# Lattice and interlayer gap of Bi₂(Te₀.₈Se₀.₂)₃

PBEsol brings both lattice constants of this layered alloy within about 0.4 % of the neutron values. PBE makes c 6.4 % too long, mostly by opening the gaps between the layers.

## Measurement

The data come from "Influence of Doping and Nanostructuration on n-Type Bi₂(Te₀.₈Se₀.₂)₃ Alloys Synthesized by Arc Melting" (2017, doi:10.1186/s11671-016-1823-9). An arc-melted ingot was ground to powder and refined from neutron diffraction, which placed Se randomly on the central and outer chalcogen sites.

| quantity, as the paper describes it | measured | unit | conditions | method | source |
| --- | --- | --- | --- | --- | --- |
| a, hexagonal setting | 4.3315 ± 0.0004 | Å | 298 K | neutron powder diffraction, Rietveld | this paper |
| c, hexagonal setting | 30.208 ± 0.005 | Å | 298 K | neutron powder diffraction, Rietveld | this paper |
| cell volume: hexagonal cell, Z = 3 | 490.9 ± 0.1 | Å³ | 298 K | neutron powder diffraction, Rietveld | this paper |
| bond length: Te2/Se2-Te2/Se2 atom distance across the van der Waals gap | 3.691 ± 0.009 | Å | 298 K | neutron powder diffraction, Rietveld | this paper |

The last value is doubtful: the paper's tabulated coordinates and cell give about 3.63 Å. Its quoted Bi–chalcogen bonds, 3.161 and 3.050 Å, disagree with those coordinates too. The three quoted distances do fit the cell among themselves, since their heights add up to one third of c, so the slip may equally lie in the tabulated coordinates.

## Plan and runs

VASP 6.6.1 relaxed an ordered 15-atom cell, Bi₆Te₇Se₂, with Se on one of three central and one of six outer sites. PBEsol was expected to give good bond lengths. PBE was expected to overestimate them by roughly 1 %, and by more across the gap, where dispersion matters and neither functional treats it explicitly. The cost per step should be similar. Spin-orbit coupling, temperature and zero-point motion are absent.

In the first PBEsol run, `GGA = PS` selects the functional and `ISIF = 3` frees the cell and atoms.

Input file:

```
=== INCAR ===
SYSTEM = Bi6Te7Se2
ALGO = Normal
EDIFF = 1E-6
EDIFFG = -0.01
ENCUT = 600
GGA = PS
IBRION = 2
ISIF = 3
ISMEAR = 0
KPAR = 4
LASPH = .True.
LCHARG = .False.
LREAL = .False.
LWAVE = .False.
NELM = 80
NSW = 90
PREC = Accurate
SIGMA = 0.03
=== KPOINTS ===
k-points
0
Gamma
  4 4 4
  0 0 0
=== POSCAR ===
Bi6Te7Se2
1.0
    6.4952563100     -3.7500379800      0.0000000000
    0.0000000000     -7.5000759500      0.0000000000
    2.1650854400     -1.2500126600    -10.0362685100
Bi Se Te
6 2 7
Direct
    0.0666666700      0.6666666700      0.8000000000
    0.7333333300      0.3333333300      0.8000000000
    0.4000000000      0.0000000000      0.8000000000
    0.2666666700      0.6666666700      0.2000000000
    0.9333333300      0.3333333300      0.2000000000
    0.6000000000      0.0000000000      0.2000000000
    0.6666666700      0.6666666700      0.0000000000
    0.8761666700      0.6666666700      0.3715000000
    0.3333333300      0.3333333300      0.0000000000
    0.0000000000      0.0000000000      0.0000000000
    0.5428333300      0.3333333300      0.3715000000
    0.2095000000      0.0000000000      0.3715000000
    0.4571666700      0.6666666700      0.6285000000
    0.1238333300      0.3333333300      0.6285000000
    0.7905000000      0.0000000000      0.6285000000
=== PAW datasets ===
Bi_d Se Te (PBE set)
```

Run as:

```
mpirun -np 4 vasp_std > vasp.out
```

What it prints ([...] marks what is left out):

```
--- OSZICAR ---
   1 F= -.61727082E+02 E0= -.61727079E+02  d E =-.617271E+02
   2 F= -.61817971E+02 E0= -.61817942E+02  d E =-.908896E-01
   3 F= -.61849216E+02 E0= -.61849110E+02  d E =-.122135E+00
[...]
  23 F= -.61939636E+02 E0= -.61939632E+02  d E =-.537990E-04
  24 F= -.61939637E+02 E0= -.61939633E+02  d E =-.544197E-04
  25 F= -.61939689E+02 E0= -.61939685E+02  d E =-.526592E-04
--- OUTCAR ---
 The point group associated with its full space group is C_1h.
 Subroutine INISYM returns: Found  2 space group operations
[...]
  in kB       -0.0642364     -0.0417934     -0.0759244      0.0194362      0.0075958     -0.0131560
  external PRESSURE =      -0.0606514 kB  Pullay stress =       0.0000000 kB
[...]
 VOLUME and BASIS-vectors are now :
  energy-cutoff  :      600.00
  volume of cell :      487.34
      direct lattice vectors                 reciprocal lattice vectors
     6.486807974 -3.745160331  0.008759657     0.154121903  0.000013081  0.033083289
    -0.000304391 -7.490847873  0.004379828    -0.077072280 -0.133493105 -0.000000000
     2.152276632 -1.242617491-10.026110510     0.000100985 -0.000058304 -0.099710671
[...]
 POSITION                                       TOTAL-FORCE (eV/Angst)
      2.11227     -6.21354     -8.07910        -0.003368      0.001945     -0.002157
      6.47520     -6.29007     -8.06157        -0.000599     -0.000338     -0.003446
      4.36002     -9.95367     -8.06157        -0.000007      0.000687     -0.003446
      2.16309     -6.24287     -1.98203         0.001260     -0.000728      0.004087
[...]
      2.11804     -1.27224     -3.71587         0.000817     -0.000029     -0.000699
      4.27719     -7.46345     -6.31046        -0.004323      0.002496     -0.003184
      2.17856     -3.73490     -6.32361         0.000256      0.000863      0.000042
      6.48596     -3.76457     -6.31923        -0.000619     -0.000653      0.000042
[...]
  FREE ENERGIE OF THE ION-ELECTRON SYSTEM (eV)
  free  energy   TOTEN  =       -61.9396892490 eV
  energy  without entropy=      -61.9396809535  energy(sigma->0) =      -61.93968510
[...]
 reached required accuracy - stopping structural energy minimisation
[...]
```

Time: 55 min of wall time (3.6 h of CPU time) on 4 MPI ranks of Intel Xeon 6975P-C (Granite Rapids), shared host; peak memory 1.4 GiB.

The restart tightens the force criterion and rebuilds the plane-wave basis for the new cell. The volume hardly moves, from 487.34 to 487.21 Å³. The lattice is read from the final "direct lattice vectors"; c spans three layer repeats.

The input:

```
=== INCAR ===
SYSTEM = Bi6Te7Se2
ALGO = Normal
EDIFF = 1E-7
EDIFFG = -0.005
ENCUT = 600
GGA = PS
IBRION = 2
ISIF = 3
ISMEAR = 0
KPAR = 4
LASPH = .True.
LCHARG = .False.
LREAL = .False.
LWAVE = .False.
NELM = 80
NSW = 90
PREC = Accurate
SIGMA = 0.03
=== KPOINTS ===
k-points
0
Gamma
  4 4 4
  0 0 0
=== POSCAR ===
Bi6Te7Se2
1.0
    6.4868079741     -3.7451603310      0.0087596568
   -0.0003043910     -7.4908478728      0.0043798284
    2.1522766316     -1.2426174910    -10.0261105100
  Bi              Se              Te
     6     2     7
Direct
     0.0581827762570441    0.6666666700000057    0.8061478363275849
     0.7311839759039079    0.3406230753825082    0.8048455306303793
     0.4051403912864303    0.9927102546174772    0.8048455306303866
     0.2677252939829949    0.6666666700000056    0.1982120293206015
     0.9266827801914588    0.3478769725477096    0.1977076635037667
     0.6078930927392042    0.9854563574522818    0.1977076635037884
     0.6622545583150355    0.6666666700000002    0.0021843904743644
     0.8909993373513685    0.6666666700000079    0.3491029857958454
     0.3367966475832629    0.3287437669184963    0.0028104388609048
     0.9988737545017522    0.0045895630814991    0.0028104388609018
     0.5434126817416436    0.3267405159762875    0.3707997783935397
     0.2034865377179187    0.0065928140237181    0.3707997783935377
     0.4503407184916932    0.6666666699999999    0.6300877626308272
     0.1265088451098831    0.3306764237165117    0.6309690863367858
     0.7905186088263954    0.0026569062834914    0.6309690863367858
=== PAW datasets ===
Bi_d Se Te (PBE set)
[the cell comes from an earlier relaxation]
```

Run as:

```
mpirun -np 4 vasp_std > vasp.out
```

Output ([...] marks what is left out):

```
--- OSZICAR ---
   1 F= -.61939560E+02 E0= -.61939555E+02  d E =-.619396E+02
   2 F= -.61939568E+02 E0= -.61939564E+02  d E =-.833224E-05
   3 F= -.61939578E+02 E0= -.61939573E+02  d E =-.180545E-04
--- OUTCAR ---
 The point group associated with its full space group is C_1h.
 Subroutine INISYM returns: Found  2 space group operations
[...]
  in kB        0.1303698      0.1021857      0.1340708     -0.0244081     -0.0259635      0.0449699
  external PRESSURE =       0.1222088 kB  Pullay stress =       0.0000000 kB
[...]
 VOLUME and BASIS-vectors are now :
  energy-cutoff  :      600.00
  volume of cell :      487.21
      direct lattice vectors                 reciprocal lattice vectors
     6.486134588 -3.744771551  0.008810786     0.154135850  0.000009983  0.033085970
    -0.000460507 -7.490340714  0.004405393    -0.077076571 -0.133500537 -0.000000000
     2.151992830 -1.242453638-10.024999728     0.000101597 -0.000058657 -0.099721547
[...]
 POSITION                                       TOTAL-FORCE (eV/Angst)
      2.11126     -6.21267     -8.07851        -0.003051      0.001761     -0.000773
      6.47433     -6.28961     -8.06122        -0.000852      0.000051     -0.000059
      4.35942     -9.95274     -8.06122        -0.000470      0.000712     -0.000059
      2.16295     -6.24252     -1.98110         0.002019     -0.001166      0.000922
      6.43574     -6.32148     -1.97181         0.000456      0.000162     -0.000659
      4.36773     -9.90338     -1.97181         0.000087     -0.000476     -0.000659
      4.29990     -7.47629     -0.01331         0.000404     -0.000233     -0.000267
      6.53092     -8.76436     -3.48820         0.002378     -0.001373      0.002641
      2.19079     -3.72702     -0.02377         0.000771      0.000235      0.000327
      6.48498     -3.77880     -0.01936         0.000182     -0.000785      0.000327
      4.32253     -4.94318     -3.71116         0.000080     -0.000178      0.000198
      2.11794     -1.27210     -3.71557         0.000194      0.000020      0.000198
      4.27588     -7.46242     -6.31026        -0.002302      0.001329     -0.001990
      2.17829     -3.73443     -6.32289         0.000436      0.000637     -0.000073
      6.48515     -3.76427     -6.31848        -0.000333     -0.000696     -0.000073
[...]
  FREE ENERGIE OF THE ION-ELECTRON SYSTEM (eV)
  free  energy   TOTEN  =       -61.9395776404 eV
  energy  without entropy=      -61.9395693438  energy(sigma->0) =      -61.93957349
[...]
 reached required accuracy - stopping structural energy minimisation
[...]
```

It took 9.1 min of wall time (35 min of CPU time) on 4 MPI ranks of Intel Xeon 6975P-C (Granite Rapids), shared host; peak memory 1.3 GiB.

PBE began from the same starting structure.

The input:

```
=== INCAR ===
PREC = Accurate ; ENCUT = 600
EDIFF = 1E-6 ; ISMEAR = 0
SIGMA = 0.03 ; LREAL = False
LASPH = True ; NELM = 80
ALGO = Normal ; ISIF = 3
LWAVE = False ; LCHARG = False
GGA = PE ; IBRION = 2
NSW = 90 ; EDIFFG = -0.01
KPAR = 4
=== KPOINTS ===
Automatic mesh
0
Gamma
  4 4 4
=== POSCAR ===
Bi6Te7Se2
1.0
    6.4952563100     -3.7500379800      0.0000000000
    0.0000000000     -7.5000759500      0.0000000000
    2.1650854400     -1.2500126600    -10.0362685100
Bi Se Te
6 2 7
Direct
    0.0666666700      0.6666666700      0.8000000000
    0.7333333300      0.3333333300      0.8000000000
    0.4000000000      0.0000000000      0.8000000000
    0.2666666700      0.6666666700      0.2000000000
    0.9333333300      0.3333333300      0.2000000000
    0.6000000000      0.0000000000      0.2000000000
    0.6666666700      0.6666666700      0.0000000000
    0.8761666700      0.6666666700      0.3715000000
    0.3333333300      0.3333333300      0.0000000000
    0.0000000000      0.0000000000      0.0000000000
    0.5428333300      0.3333333300      0.3715000000
    0.2095000000      0.0000000000      0.3715000000
    0.4571666700      0.6666666700      0.6285000000
    0.1238333300      0.3333333300      0.6285000000
    0.7905000000      0.0000000000      0.6285000000
=== PAW datasets ===
Bi_d Se Te (PBE set)
```

Command:

```
mpirun -np 4 vasp_std > vasp.out
```

Output ([...] marks what is left out):

```
--- OSZICAR ---
   1 F= -.55895556E+02 E0= -.55895556E+02  d E =-.558956E+02
   2 F= -.56051477E+02 E0= -.56051477E+02  d E =-.155920E+00
   3 F= -.56071007E+02 E0= -.56071007E+02  d E =-.175451E+00
[...]
  29 F= -.56328494E+02 E0= -.56328494E+02  d E =-.199271E-03
  30 F= -.56328622E+02 E0= -.56328622E+02  d E =-.127875E-03
  31 F= -.56328674E+02 E0= -.56328674E+02  d E =-.180445E-03
--- OUTCAR ---
 The point group associated with its full space group is C_1h.
 Subroutine INISYM returns: Found  2 space group operations
[...]
  in kB        0.1500694      0.1534949      0.1723019      0.0029666     -0.0040980      0.0070982
  external PRESSURE =       0.1586221 kB  Pullay stress =       0.0000000 kB
[...]
 VOLUME and BASIS-vectors are now :
  energy-cutoff  :      600.00
  volume of cell :      532.61
      direct lattice vectors                 reciprocal lattice vectors
     6.580039291 -3.798987457  0.008650446     0.151937383  0.000006186  0.031160418
    -0.000577651 -7.598975424  0.004325223    -0.075974049 -0.131590913 -0.000000000
     2.183920048 -1.260886826-10.648486623     0.000092569 -0.000053445 -0.093884745
[...]
 POSITION                                       TOTAL-FORCE (eV/Angst)
      2.14007     -6.30178     -8.66260        -0.000830      0.000479     -0.004671
      6.57028     -6.38061     -8.64876        -0.001664     -0.001899     -0.002625
      4.42345    -10.09903     -8.64876         0.000813      0.002391     -0.002625
      2.19559     -6.33383     -2.02316         0.004661     -0.002691      0.005180
[...]
      2.14953     -1.28941     -3.76145        -0.000292     -0.002020      0.004985
      4.32884     -7.56546     -6.90185        -0.001206      0.000696     -0.002934
      2.22056     -3.78345     -6.91004         0.001071      0.002536     -0.002903
      6.58000     -3.83065     -6.90572        -0.001661     -0.002195     -0.002903
[...]
  FREE ENERGIE OF THE ION-ELECTRON SYSTEM (eV)
  free  energy   TOTEN  =       -56.3286743982 eV
  energy  without entropy=      -56.3286743982  energy(sigma->0) =      -56.32867440
[...]
 reached required accuracy - stopping structural energy minimisation
[...]
```

The run used 1.8 h of wall time (6.7 h of CPU time) on 4 MPI ranks of Intel Xeon 6975P-C (Granite Rapids), shared host; peak memory 1.4 GiB.

Its restart expanded the cell further, from 532.61 to 535.73 Å³, as a shallow minimum would allow. The two PBE relaxations used roughly 12 h of CPU time together, against about 4.2 h for PBEsol, partly because they needed more steps; each step also cost more on the shared hosts.

First relaxations of Bi₂Te₃ and Bi₂Se₃ timed out with LDA, PBEsol, PBE and r2SCAN, so the comparison rests on one composition, x = 0.2222.

## Comparison

| quantity | unit | measured | PBEsol: value, miss | PBE: value, miss |
| --- | --- | --- | --- | --- |
| Lattice constant a | Å | 4.3315 ± 0.0004 | 4.324, −0.007 (−0.2 %) | 4.387, +0.055 (+1.3 %) |
| Lattice constant c | Å | 30.208 ± 0.005 | 30.084, −0.124 (−0.4 %) | 32.143, +1.935 (+6.4 %) |
| Hexagonal cell volume | Å³ | 490.9 ± 0.1 | 487.21, −3.69 (−0.8 %) | 535.73, +44.83 (+9.1 %) |
| Interlayer chalcogen distance (computed Te–Te only) | Å | 3.691 ± 0.009 | 3.599, −0.092 (−2.5 %) | – |

The computed cell holds slightly more Se than the nominal alloy. Extending the measured trend from the Bi₂Te₃ cell cited in the paper (a = 4.386 Å, c = 30.495 Å), this accounts for roughly −0.006 Å in a and −0.03 Å in c. The correction is only nominal, since the tabulated site occupancies carry errors of 0.03 to 0.09.

Thermal and zero-point expansion typically lengthens such crystals by, as a rough recalled range, 0.3 to 0.6 % across the layers and somewhat less within them. That could cover PBEsol's remaining miss in c and would leave its a, if anything, slightly long. Spin-orbit coupling may matter at the same level. So may the single ordered arrangement, which puts Se on a third of the central and a sixth of the outer sites, while the refinement finds about a fifth on each. Agreement to a few tenths of a percent may therefore be partly fortuitous.

For PBE, expansion has the wrong sign: allowing for it would enlarge the miss. The printed positions show where the excess lies. After the first relaxations, the height between facing Te atoms is roughly 3.1 Å in PBE and roughly 2.6 Å in PBEsol. This difference of roughly 0.5 Å makes up most of the roughly 0.6 Å by which the layer repeats differ. Missing dispersion is the likely cause, though PBEsol lacks an explicit treatment too, so its better gap may rest partly on cancelling errors.

The interlayer row compares unlike averages. The computed 3.599 Å counts Te–Te contacts alone, while the measured site contains about 21 % Se. In the PBEsol output the outer Se sits 0.22 Å farther from the gap than a neighbouring Te, so its contacts are longer. Including them would raise the computed mean by roughly 0.06 Å, to between 3.63 and 3.691 Å.

The paper argues that Se widens this distance from 3.660 Å in Bi₂Te₃, but its tabulated coordinates imply a contraction. The relaxed PBEsol bonds from Bi to the central and outer sites lie nearer the quoted lengths than to those the coordinates give, which counts somewhat in favour of the quoted set. A completed Bi₂Te₃ relaxation would give the computed trend.

PBEsol describes this alloy's cell well, with a volume 0.8 % below experiment, whereas PBE's 9.1 % excess is a clear failure. The interlayer distance supports no firm verdict, because the measured value is itself in doubt.

2 further measured values of the paper are not compared: no computed quantity was judged alike, the conditions lie outside the computed range, the units could not be converted, or the value follows from others.
